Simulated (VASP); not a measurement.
LaMg, 2 atoms in the cell. Symmetry: Pm-3m, No. 221, cubic system. Conventional cell: a = 3.965 Å, b = 3.965 Å, c = 3.965 Å, α = 90.00°, β = 90.00°, γ = 90.00°. La (site symmetry m-3m) has 8 Mg at 3.43 Å as nearest neighbours. Mg (site symmetry m-3m) has 8 La at 3.43 Å as nearest neighbours. 

* Program: VASP 6.6.1
* Task: single point
* Functional: PBE
* Potentials or basis: VASP PAW PBE potentials, release 64 (La, Mg)
* Cutoff: 520 eV
* k mesh: 4 × 4 × 4
* Occupations: gaussian, width 0.1 eV
* Spin: no spin polarisation
* Dipole correction: no
* Further INCAR settings: ALGO = Normal; EDIFF = 1e-07; NBANDS = 14

Potentials or basis: VASP PAW PBE potentials, release 64 (La, Mg).

Launch:

```sh
$ cat potpaw_PBE.64/La/POTCAR potpaw_PBE.64/Mg/POTCAR > POTCAR
$ mpirun -np 1 vasp_std > vasp.out
```

Hardware: 1 thread of Intel(R) Xeon(R) 6975P-C (Granite Rapids), with other jobs on the host.

**Question.** Estimate the wall time of this run.

**Answer.** Wall time 7.8 s on 1 thread of Intel(R) Xeon(R) 6975P-C (Granite Rapids) (shared host), peak memory 0.17 GiB. Counts: scf iterations 13, k points 10.
